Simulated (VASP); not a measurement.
HfPd2 under changes of volume

One of the cells (17.118 Å³/atom); the others are scaled copies at fixed shape and fractional positions:

```xyz
3
Lattice="-1.7109 1.7109 4.3859 1.7109 -1.7109 4.3859 1.7109 1.7109 -4.3859" Properties=species:S:1:pos:R:3 pbc="T T T"
Hf    0.0000    0.0000    0.0000
Pd    0.0000    0.0000    5.7980
Pd    0.0000    0.0000    2.9739
```

The cell comes from a database or a generator and needn't be the stable form of this composition.

| Property | Result |
| --- | --- |
| Program | VASP 6.6.1 |
| Functional | PBE |
| Potentials or basis | VASP PAW PBE potentials, release 64 (Hf_pv, Pd) |
| Cutoff | 520 eV |
| k mesh | 11 × 11 × 11 |
| Occupations | fermi-dirac, width 0.05 eV |
| Spin | no spin polarisation |

```csv
volume (Å³/atom),energy over the lowest point (meV/atom),pressure (GPa),largest force (eV/Å)
15.775,65.84,16.5,0.264
16.111,36.18,11.7,0.189
16.446,15.96,7.5,0.119
17.118,0.00,0.3,0.009
17.453,?,?,?
17.789,11.24,-5.5,0.122
```

Problem. What does the run at 17.453 Å³/atom give?

Solution. Energy over the lowest point 2.59 meV/atom; pressure -2.8 GPa; largest force 0.067 eV/Å.

Worked out: A Birch-Murnaghan fit of order 3 (a polynomial in V^(-2/3)) to the other rows has its minimum at 17.15 Å³/atom with B0 = V·E''(V) = 163 GPa and B' = 4.6 at fixed shape and positions, which overstates the stiffness. It gives 2.57 meV/atom at 17.453 Å³/atom, against the run's 2.59, and -dE/dV = -2.7 GPa, against -2.8.

Energies are extrapolated to zero smearing.

Cost: 6 timed runs behind this (PBE equation of state; inputs of 3 atoms) took 3.6 to 6.6 min of wall time each (median 6.1 min), on one MPI rank of Intel Xeon Platinum 8375C (Ice Lake). Launch command: `mpirun -np 1 vasp_std > vasp.out`. The hosts were shared with other jobs, which can slow a run.
